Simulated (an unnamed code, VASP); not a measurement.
## TaSe2 in two plane-wave programs

Aim: how closely do two programs agree when they are given the same cell, functional and k mesh? The cell is taken from a series of runs on this material, whose earlier steps may have relaxed, scaled, displaced or heated it; both programs get it as it stands.

Calculated with the unnamed code; plane waves, with VASP 6.6.1 beside it; LDA.

## 1. Starting point

It takes space group P6_3/mmc (No. 194, hexagonal). Conventional cell: a = 3.389 Å, b = 3.389 Å, c = 12.141 Å, α = 90.00°, β = 90.00°, γ = 120.00°. Ta has 6 Se at 2.57 Å nearest. Nearest to Se lie 3 Ta at 2.57 Å. Farther neighbours and most contacts between anions are not listed.

Coordinates:

```cif
data_structure
_symmetry_space_group_name_H-M 'P 1'
_symmetry_Int_Tables_number 1
_cell_length_a 3.3886
_cell_length_b 3.3886
_cell_length_c 12.1406
_cell_angle_alpha 90.000
_cell_angle_beta 90.000
_cell_angle_gamma 120.000
_cell_volume 120.73
loop_
_atom_site_label
_atom_site_type_symbol
_atom_site_fract_x
_atom_site_fract_y
_atom_site_fract_z
_atom_site_occupancy
Ta1 Ta 0.00000 0.00000 0.25000 1
Ta2 Ta 0.00000 0.00000 0.75000 1
Se3 Se 0.33333 0.66667 0.11321 1
Se4 Se 0.66667 0.33333 0.61321 1
Se5 Se 0.33333 0.66667 0.38679 1
Se6 Se 0.66667 0.33333 0.88679 1
```

## 2. The unnamed code: zone-centre phonons, LDA

The unnamed code runs on its default PAW (the set named soft_2) files.

Second derivatives magnify differences that forces hide, and they need a tight electronic threshold.

File input.yaml:

```yaml
crystal:
  lattice:
    - [3.3885838691, 0.0, 0.0]
    - [-1.6942919346, 2.9345997135, 0.0]
    - [0.0, 0.0, 12.1406098421]
  atoms:
    - { symbol: Ta, position: [0.0, 0.0, 0.25] }
    - { symbol: Ta, position: [0.0, 0.0, 0.75] }
    - { symbol: Se, position: [0.3333333333, 0.6666666667, 0.1132078567] }
    - { symbol: Se, position: [0.6666666667, 0.3333333333, 0.6132078567] }
    - { symbol: Se, position: [0.3333333333, 0.6666666667, 0.3867921433] }
    - { symbol: Se, position: [0.6666666667, 0.3333333333, 0.8867921433] }
kpoints:
  mp_grid: { grid: [6, 6, 2] }
hamiltonian:
  xc: lda
scf:
  occupations: { method: gaussian, width: 0.1 }
output:
  eigenvalues: true
basis:
  ecutwfc: 260.0
phonons:
  method: dfpt
```

Run with:

```
dft run input.yaml --threads 16 --pin off --max-ram 61440MiB --backend cuda --events-out ev --progress --plain --runs-dir out --max-vram 78GiB
```

What it wrote:

```text
Warning: basis.ecutwfc = 260 eV is below the records' recommended 420 eV, and the density's cutoff is lower with it unless basis.ecutrho_ratio is high enough to keep the records' density cutoff: compare with a run at a higher cutoff
Engine: dft, aarch64-unknown-linux-gnu
Pseudopotentials: kind: paw
Pseudopotential: Ta, paw, valence charge 13, recommended cutoff 420 eV (normal), Ta.paw
Pseudopotential: Se, paw, valence charge 16, recommended cutoff 420 eV (normal), Se.paw
Functional definition: SPW92
  exchange = slater_x
  correlation = pw_c
device memory: the entry about to start is reckoned to put 1.6 GiB on a device that reports 171.7 GiB free (of which the cap on the GPU budget leaves the run 78.0 GiB)
GPU FFT provider: cuFFT
GPU libraries: cuBLAS 13.8.1, cuFFT 12.4.0, cuSOLVER 12.3.2
GPU matrix products: emulated (plane waves: as basis.precision tells), large ones in fixed point in workspaces of 1.00 GiB
[...]
Basis set: ecut = 260 eV, 1177 PW (Γ), exchange–correlation on 36×36×128 points (8 copies of the dense FFT grid, shifted against one another)
[...]
k-points: 26 of 72 (irreducible under 2 space group operations, time reversal used)
[...]
SCF 1 converged in 10 iterations: F = -40902.262193 eV  dr2 = 9.30e-13
[...]
SCF converged after 10 iterations
[...]
k-point 2: bands = ["-55.5757", "-55.5756", "-35.6671", "-35.6669", "-35.6658", "-35.6650", "-35.6644", "-35.6628", "-35.6598", "-35.6596", "-35.6569", "-35.6559", "-35.6539", "-35.6538", "-35.6536", "-35.6527", "-35.6494", "-35.6480", "-35.6475", "-35.6442", "-35.6434", "-35.6407", "-22.0816", "-22.0791", "-22.0579", "-22.0571", "-22.0073", "-22.0069", "-2.0164", "-1.5074", "-1.0945", "-0.3410", "6.1695", "7.9011", "8.8172", "9.0922", "9.2763", "10.3705", "10.5519", "10.7111", "10.7502", "10.8626", "10.9573", "12.3184", "12.3461", "12.8801", "14.7561", "15.1774", "15.3546", "15.6592", "15.9
  k-point 25: bands = ["-55.5670", "-55.5670", "-35.6637", "-35.6637", "-35.6608", "-35.6608", "-35.6576", "-35.6576", "-35.6544", "-35.6544", "-35.6530", "-35.6530", "-35.6509", "-35.6509", "-35.6474", "-35.6474", "-35.6449", "-35.6449", "-35.6405", "-35.6405", "-35.6367", "-35.6367", "-22.2160", "-22.2160", "-22.0835", "-22.0835", "-22.0383", "-22.0383", "-0.4672", "-0.4672", "-0.0854", "-0.0854", "6.8818", "6.8818", "7.5134", "7.5134", "8.6298", "8.6298", "9.4185", "9.4185", "9.8465", "9.8465", "10.7230", "10.7230", "12.4677", "12.4677", "15.2428", "15.2428", "15.9466", "15.9466", "16.5537"
--- Phonons (Γ-DFPT): 4 representative perturbations + reference (Σ response iterations 18) ---
  ASR residual: 1.174e-4 → 0.000e0 eV/Å²; symmetrization residual: 2.277e-9 eV/Å²
  ASR residual per site (eV/Å²): 1.17e-4 1.17e-4 2.61e-5 2.61e-5 2.61e-5 2.61e-5
  Γ frequencies (cm⁻¹): 0.00 0.00 0.00 26.52 26.52 40.71 139.89 139.89 142.38 142.38 213.23 217.95 217.95 220.34 220.34 230.58 234.44 279.28
  non-analytic LO–TO correction: not included (Born effective charges unavailable; polar crystals: no LO–TO splitting at Γ)
```

It took 2.7 s on 1 × NVIDIA GB200 (shared by up to 2 runs) with 16 threads of Arm Neoverse V2, shared host; peak memory 1.5 GiB.

## 3. VASP: zone-centre phonons, LDA

The same cell, functional (in two slightly different forms), mesh and smearing now go to VASP, with its own data sets.

Lines of VASP's logs that name or quote its potential files are left out.

File INCAR:

```
SYSTEM = TaSe2
PREC = Accurate
ENCUT = 500
EDIFF = 1E-08
NELM = 120
ISMEAR = 0
SIGMA = 0.1
LREAL = .FALSE.
ALGO = Normal
GGA = CA
NBANDS = 29
LASPH = .TRUE.
LORBIT = 11
LWAVE = .FALSE.
LCHARG = .FALSE.
ISIF = 2
IBRION = 8
GGA_COMPAT = .FALSE.
KPAR = 2
```

File POSCAR:

```
TaSe2
1.0
    3.3885838691      0.0000000000      0.0000000000
   -1.6942919346      2.9345997135      0.0000000000
    0.0000000000      0.0000000000     12.1406098421
Ta Se
2 4
Direct
    0.0000000000      0.0000000000      0.2500000000
    0.0000000000      0.0000000000      0.7500000000
    0.3333333333      0.6666666667      0.1132078567
    0.6666666667      0.3333333333      0.6132078567
    0.3333333333      0.6666666667      0.3867921433
    0.6666666667      0.3333333333      0.8867921433
```

File KPOINTS:

```
Automatic mesh
0
Gamma
6 6 2
0 0 0
```

Potentials, in the order of the species: Ta_pv and Se (LDA family, release 64).

Run with:

```
mpirun -np 2 vasp_std
```

What it wrote:

```text
[banner, memory and clock lines left out]
running    2 mpi-ranks, on    1 nodes
 distrk:  each k-point on    1 cores,    2 groups
 distr:  one band on    1 cores,    1 groups

 POSCAR found type information on POSCAR TaSe
 POSCAR found :  2 types and       6 ions
 LDA part: xc-table for (Slater(with rela. corr.)+CA(PZ))
 , standard interpolation
 POSCAR, INCAR and KPOINTS ok, starting setup
 FFT: planning ... GRIDC
 FFT: planning ... GRID_SOFT
 FFT: planning ... GRID
 WAVECAR not read
 entering main loop
       N       E                     dE             d eps       ncg     rms          rms(c)
DAV:   1     0.335155222069E+03    0.33516E+03   -0.22614E+04   836   0.142E+03
DAV:   2    -0.292690623499E+02   -0.36442E+03   -0.35466E+03  1012   0.339E+02
DAV:   3    -0.489741662974E+02   -0.19705E+02   -0.19344E+02  1002   0.718E+01
DAV:   4    -0.494051167566E+02   -0.43095E+00   -0.42875E+00  1022   0.103E+01
DAV:   5    -0.494127896059E+02   -0.76728E-02   -0.76650E-02   999   0.131E+00    0.231E+01
DAV:   6    -0.476999846611E+02    0.17128E+01   -0.84347E+00   992   0.142E+01    0.109E+01
DAV:   7    -0.475100798865E+02    0.18990E+00   -0.32701E+00   980   0.701E+00    0.417E+00
DAV:   8    -0.473632132017E+02    0.14687E+00   -0.55989E-01  1033   0.391E+00    0.759E-01
DAV:   9    -0.473635686940E+02   -0.35549E-03   -0.42787E-02  1021   0.942E-01    0.323E-01
DAV:  10    -0.473622525637E+02    0.13161E-02   -0.15953E-02  1065   0.633E-01    0.160E-01
DAV:  11    -0.473621312063E+02    0.12136E-03   -0.45133E-03  1009   0.293E-01    0.957E-02
DAV:  12    -0.473620031534E+02    0.12805E-03   -0.35485E-04  1062   0.931E-02    0.685E-02
DAV:  13    -0.473619684843E+02    0.34669E-04   -0.18252E-04  1062   0.660E-02    0.503E-03
DAV:  14    -0.473619687147E+02   -0.23045E-06   -0.68128E-06  1038   0.133E-02    0.339E-03
DAV:  15    -0.473619688349E+02   -0.12022E-06   -0.45547E-07   982   0.281E-03    0.634E-03
DAV:  16    -0.473619686693E+02    0.16566E-06   -0.39276E-07   974   0.343E-03    0.123E-03
DAV:  17    -0.473619686583E+02    0.10960E-07   -0.68783E-08  1054   0.112E-03    0.749E-04
DAV:  18    -0.473619686585E+02   -0.12687E-09   -0.26081E-09   606   0.254E-04
   1 F= -.47361969E+02 E0= -.47353709E+02  d E =-.165190E-01
 Linear response reoptimize wavefunctions to high precision
DAV:   1    -0.473619686575E+02    0.93905E-09   -0.76013E-10   606   0.187E-04
DAV:   2    -0.473619686578E+02   -0.32560E-09   -0.16195E-10   611   0.668E-05
DAV:   3    -0.473619686576E+02    0.24420E-09   -0.42521E-11   586   0.274E-05
 Linear response DOF=           4
 Linear response progress:
  Degree of freedom:   1/  4
       N       E                     dE             d eps       ncg     rms          rms(c)
RMM:   1    -0.143126857606E+00   -0.14313E+00    0.12267E+01  2428   0.215E+01
RMM:   2    -0.172495283409E+00   -0.29368E-01   -0.42452E-02  3503   0.128E+00    0.124E-01
RMM:   3    -0.172376044023E+00    0.11924E-03   -0.38624E-03  4349   0.226E-01    0.696E-02
RMM:   4    -0.171827465747E+00    0.54858E-03   -0.11114E-03  4620   0.896E-02    0.249E-02
RMM:   5    -0.171650325132E+00    0.17714E-03   -0.42334E-04  4758   0.265E-02    0.558E-03
RMM:   6    -0.171614353289E+00    0.35972E-04   -0.14842E-04  4964   0.114E-02    0.393E-03
RMM:   7    -0.171607124457E+00    0.72288E-05   -0.10074E-04  4796   0.559E-03    0.117E-03
RMM:   8    -0.171608038983E+00   -0.91453E-06   -0.53923E-05  4794   0.311E-03    0.617E-04
RMM:   9    -0.171608572217E+00   -0.53323E-06   -0.46972E-05  4882   0.160E-03    0.214E-04
RMM:  10    -0.171607042934E+00    0.15293E-05   -0.32053E-05  4779   0.101E-03    0.105E-04
RMM:  11    -0.171606900223E+00    0.14271E-06   -0.27096E-05  4734   0.652E-04    0.582E-05
RMM:  12    -0.171606833813E+00    0.66410E-07   -0.21178E-05  4507   0.472E-04    0.304E-05
RMM:  13    -0.171606458660E+00    0.37515E-06   -0.14628E-05  4619   0.341E-04    0.122E-05
RMM:  14    -0.171606365186E+00    0.93474E-07   -0.13067E-05  5260   0.232E-04    0.104E-05
[...]
RMM:  21    -0.171605466370E+00    0.80430E-07   -0.16632E-06  4844   0.498E-05    0.500E-06
RMM:  22    -0.171605458597E+00    0.77732E-08   -0.15137E-06  4771   0.440E-05    0.638E-06
RMM:  23    -0.171605410362E+00    0.48235E-07   -0.10893E-06  4894   0.392E-05    0.778E-06
RMM:  24    -0.171605383760E+00    0.26602E-07   -0.92101E-07  5242   0.365E-05    0.102E-05
RMM:  25    -0.171605355692E+00    0.28069E-07   -0.72128E-07  5211   0.336E-05    0.116E-05
RMM:  26    -0.171605349198E+00    0.64941E-08   -0.64163E-07  4815   0.314E-05    0.123E-05
RMM:  27    -0.171605334072E+00    0.15126E-07   -0.51172E-07  4823   0.300E-05    0.127E-05
RMM:  28    -0.171605337735E+00   -0.36636E-08   -0.44852E-07  5138   0.294E-05    0.116E-05
 first order change of Fermi-energy  -0.70062E-04
 force on displaced ion       1 direction 1 : -15.276   0.005  -0.000
 Linear response progress:
  Degree of freedom:   2/  4
       N       E                     dE             d eps       ncg     rms          rms(c)
RMM:   1    -0.199779745236E+00   -0.19978E+00    0.12960E+01   961   0.218E+01
RMM:   2    -0.230564043202E+00   -0.30784E-01   -0.51525E-02  1241   0.129E+00    0.122E-01
RMM:   3    -0.230295763185E+00    0.26828E-03   -0.65524E-03  1460   0.238E-01    0.695E-02
RMM:   4    -0.229726823777E+00    0.56894E-03   -0.22884E-03  1571   0.813E-02    0.391E-02
RMM:   5    -0.229298920791E+00    0.42790E-03   -0.80884E-04  1521   0.304E-02    0.167E-02
RMM:   6    -0.229166330353E+00    0.13259E-03   -0.41741E-04  1675   0.122E-02    0.490E-03
RMM:   7    -0.229130406214E+00    0.35924E-04   -0.79262E-05  1615   0.601E-03    0.209E-03
RMM:   8    -0.229137880617E+00   -0.74744E-05   -0.97971E-05  1535   0.349E-03    0.739E-04
RMM:   9    -0.229135215499E+00    0.26651E-05   -0.56993E-05  1713   0.143E-03    0.399E-04
RMM:  10    -0.229133571773E+00    0.16437E-05   -0.37920E-05  1591   0.742E-04    0.143E-04
RMM:  11    -0.229131793575E+00    0.17782E-05   -0.20437E-05  1644   0.349E-04    0.678E-05
RMM:  12    -0.229131202362E+00    0.59121E-06   -0.15903E-05  1790   0.208E-04    0.241E-05
RMM:  13    -0.229130513414E+00    0.68895E-06   -0.89688E-06  1740   0.131E-04    0.730E-06
RMM:  14    -0.229130272450E+00    0.24096E-06   -0.65090E-06  1813   0.934E-05    0.495E-06
[...]
RMM:  24    -0.229129877087E+00    0.50395E-08   -0.21387E-06  1685   0.381E-05    0.114E-06
RMM:  25    -0.229129871074E+00    0.60126E-08   -0.21452E-06  1794   0.382E-05    0.194E-06
RMM:  26    -0.229129875224E+00   -0.41498E-08   -0.21090E-06  1731   0.379E-05    0.124E-06
RMM:  27    -0.229129879572E+00   -0.43482E-08   -0.21369E-06  1693   0.377E-05    0.114E-06
RMM:  28    -0.229129883430E+00   -0.38583E-08   -0.21047E-06  1816   0.379E-05    0.544E-07
RMM:  29    -0.229129888971E+00   -0.55409E-08   -0.21604E-06  1672   0.376E-05    0.513E-07
RMM:  30    -0.229129888023E+00    0.94837E-09   -0.21396E-06  1663   0.376E-05    0.573E-07
RMM:  31    -0.229129890265E+00   -0.22426E-08   -0.21779E-06  1649   0.376E-05    0.504E-07
 first order change of Fermi-energy   0.23258E-06
 force on displaced ion       1 direction 3 :   0.000  -0.000 -23.680
 Linear response progress:
  Degree of freedom:   3/  4
       N       E                     dE             d eps       ncg     rms          rms(c)
RMM:   1    -0.738989936772E-01   -0.73899E-01    0.57035E-02  5451   0.120E+00
RMM:   2    -0.740307715910E-01   -0.13178E-03   -0.28942E-03  3884   0.209E-01    0.865E-02
RMM:   3    -0.741703522569E-01   -0.13958E-03   -0.37546E-04  4389   0.568E-02    0.509E-02
RMM:   4    -0.744126076287E-01   -0.24226E-03   -0.81529E-05  4004   0.386E-02    0.754E-03
RMM:   5    -0.743922413790E-01    0.20366E-04   -0.10882E-05  4176   0.101E-02    0.598E-03
RMM:   6    -0.743824556195E-01    0.97858E-05   -0.23573E-06  4354   0.386E-03    0.171E-03
RMM:   7    -0.743791421354E-01    0.33135E-05   -0.10065E-07  4465   0.175E-03    0.110E-03
RMM:   8    -0.743783660998E-01    0.77604E-06   -0.35684E-07  4349   0.847E-04    0.247E-04
RMM:   9    -0.743787545544E-01   -0.38845E-06   -0.18159E-08  4567   0.268E-04    0.111E-04
RMM:  10    -0.743790839212E-01   -0.32937E-06    0.24001E-07  4403   0.933E-05    0.276E-05
RMM:  11    -0.743791007428E-01   -0.16822E-07    0.29294E-07  4743   0.440E-05    0.984E-06
RMM:  12    -0.743791114537E-01   -0.10711E-07    0.17376E-07  4809   0.254E-05    0.407E-06
RMM:  13    -0.743791081115E-01    0.33422E-08    0.17747E-07  4967   0.206E-05    0.197E-06
RMM:  14    -0.743791082026E-01   -0.91144E-10    0.14490E-07  4585   0.185E-05    0.521E-07
RMM:  15    -0.743791081801E-01    0.22485E-10    0.15297E-07  4071   0.180E-05    0.110E-07
RMM:  16    -0.743791083344E-01   -0.15429E-09    0.14114E-07  3963   0.178E-05    0.658E-08
 first order change of Fermi-energy  -0.13464E-04
 force on displaced ion       3 direction 1 :  -6.940  -0.000  -0.001
 Linear response progress:
  Degree of freedom:   4/  4
       N       E                     dE             d eps       ncg     rms          rms(c)
RMM:   1    -0.121787844820E+00   -0.12179E+00    0.72157E-02  1883   0.133E+00
RMM:   2    -0.118387680632E+00    0.34002E-02   -0.40553E-03  1369   0.272E-01    0.209E-01
RMM:   3    -0.119105189551E+00   -0.71751E-03   -0.28673E-03  1474   0.136E-01    0.178E-01
RMM:   4    -0.118336463515E+00    0.76873E-03   -0.99104E-04  1413   0.794E-02    0.116E-01
RMM:   5    -0.118375360116E+00   -0.38897E-04   -0.19735E-04  1441   0.439E-02    0.211E-02
RMM:   6    -0.118381522486E+00   -0.61624E-05   -0.11356E-04  1453   0.227E-02    0.602E-03
RMM:   7    -0.118365006582E+00    0.16516E-04    0.13864E-05  1466   0.704E-03    0.249E-03
RMM:   8    -0.118364885968E+00    0.12061E-06    0.94324E-06  1503   0.256E-03    0.101E-03
RMM:   9    -0.118364820635E+00    0.65333E-07    0.24468E-06  1496   0.968E-04    0.293E-04
RMM:  10    -0.118365279599E+00   -0.45896E-06    0.18306E-06  1542   0.353E-04    0.101E-04
RMM:  11    -0.118365399713E+00   -0.12011E-06   -0.12561E-07  1594   0.143E-04    0.393E-05
RMM:  12    -0.118365377306E+00    0.22407E-07    0.24188E-07  1599   0.638E-05    0.105E-05
RMM:  13    -0.118365371542E+00    0.57639E-08   -0.23229E-10  1679   0.326E-05    0.538E-06
 first order change of Fermi-energy  -0.56359E-04
 force on displaced ion       3 direction 3 :   0.000   0.000 -14.315
 Linear response finished
```

(Continued in part 2 of 2.)

[Lines on the potential files, build, host, timing and source positions are cut from VASP's logs without a mark.]

[Logs are printed without paths, hosts, clocks, repeated set-up lines and the standing remarks that a program may print on its own settings, such as how far it seeks lower states.]

[Hosts, paths, dates, database ids (printed as entryN), source tags and the programs' standing remarks are cut or masked in the printed files.]

[VASP runs that did not converge can be left out without a line of their own.]
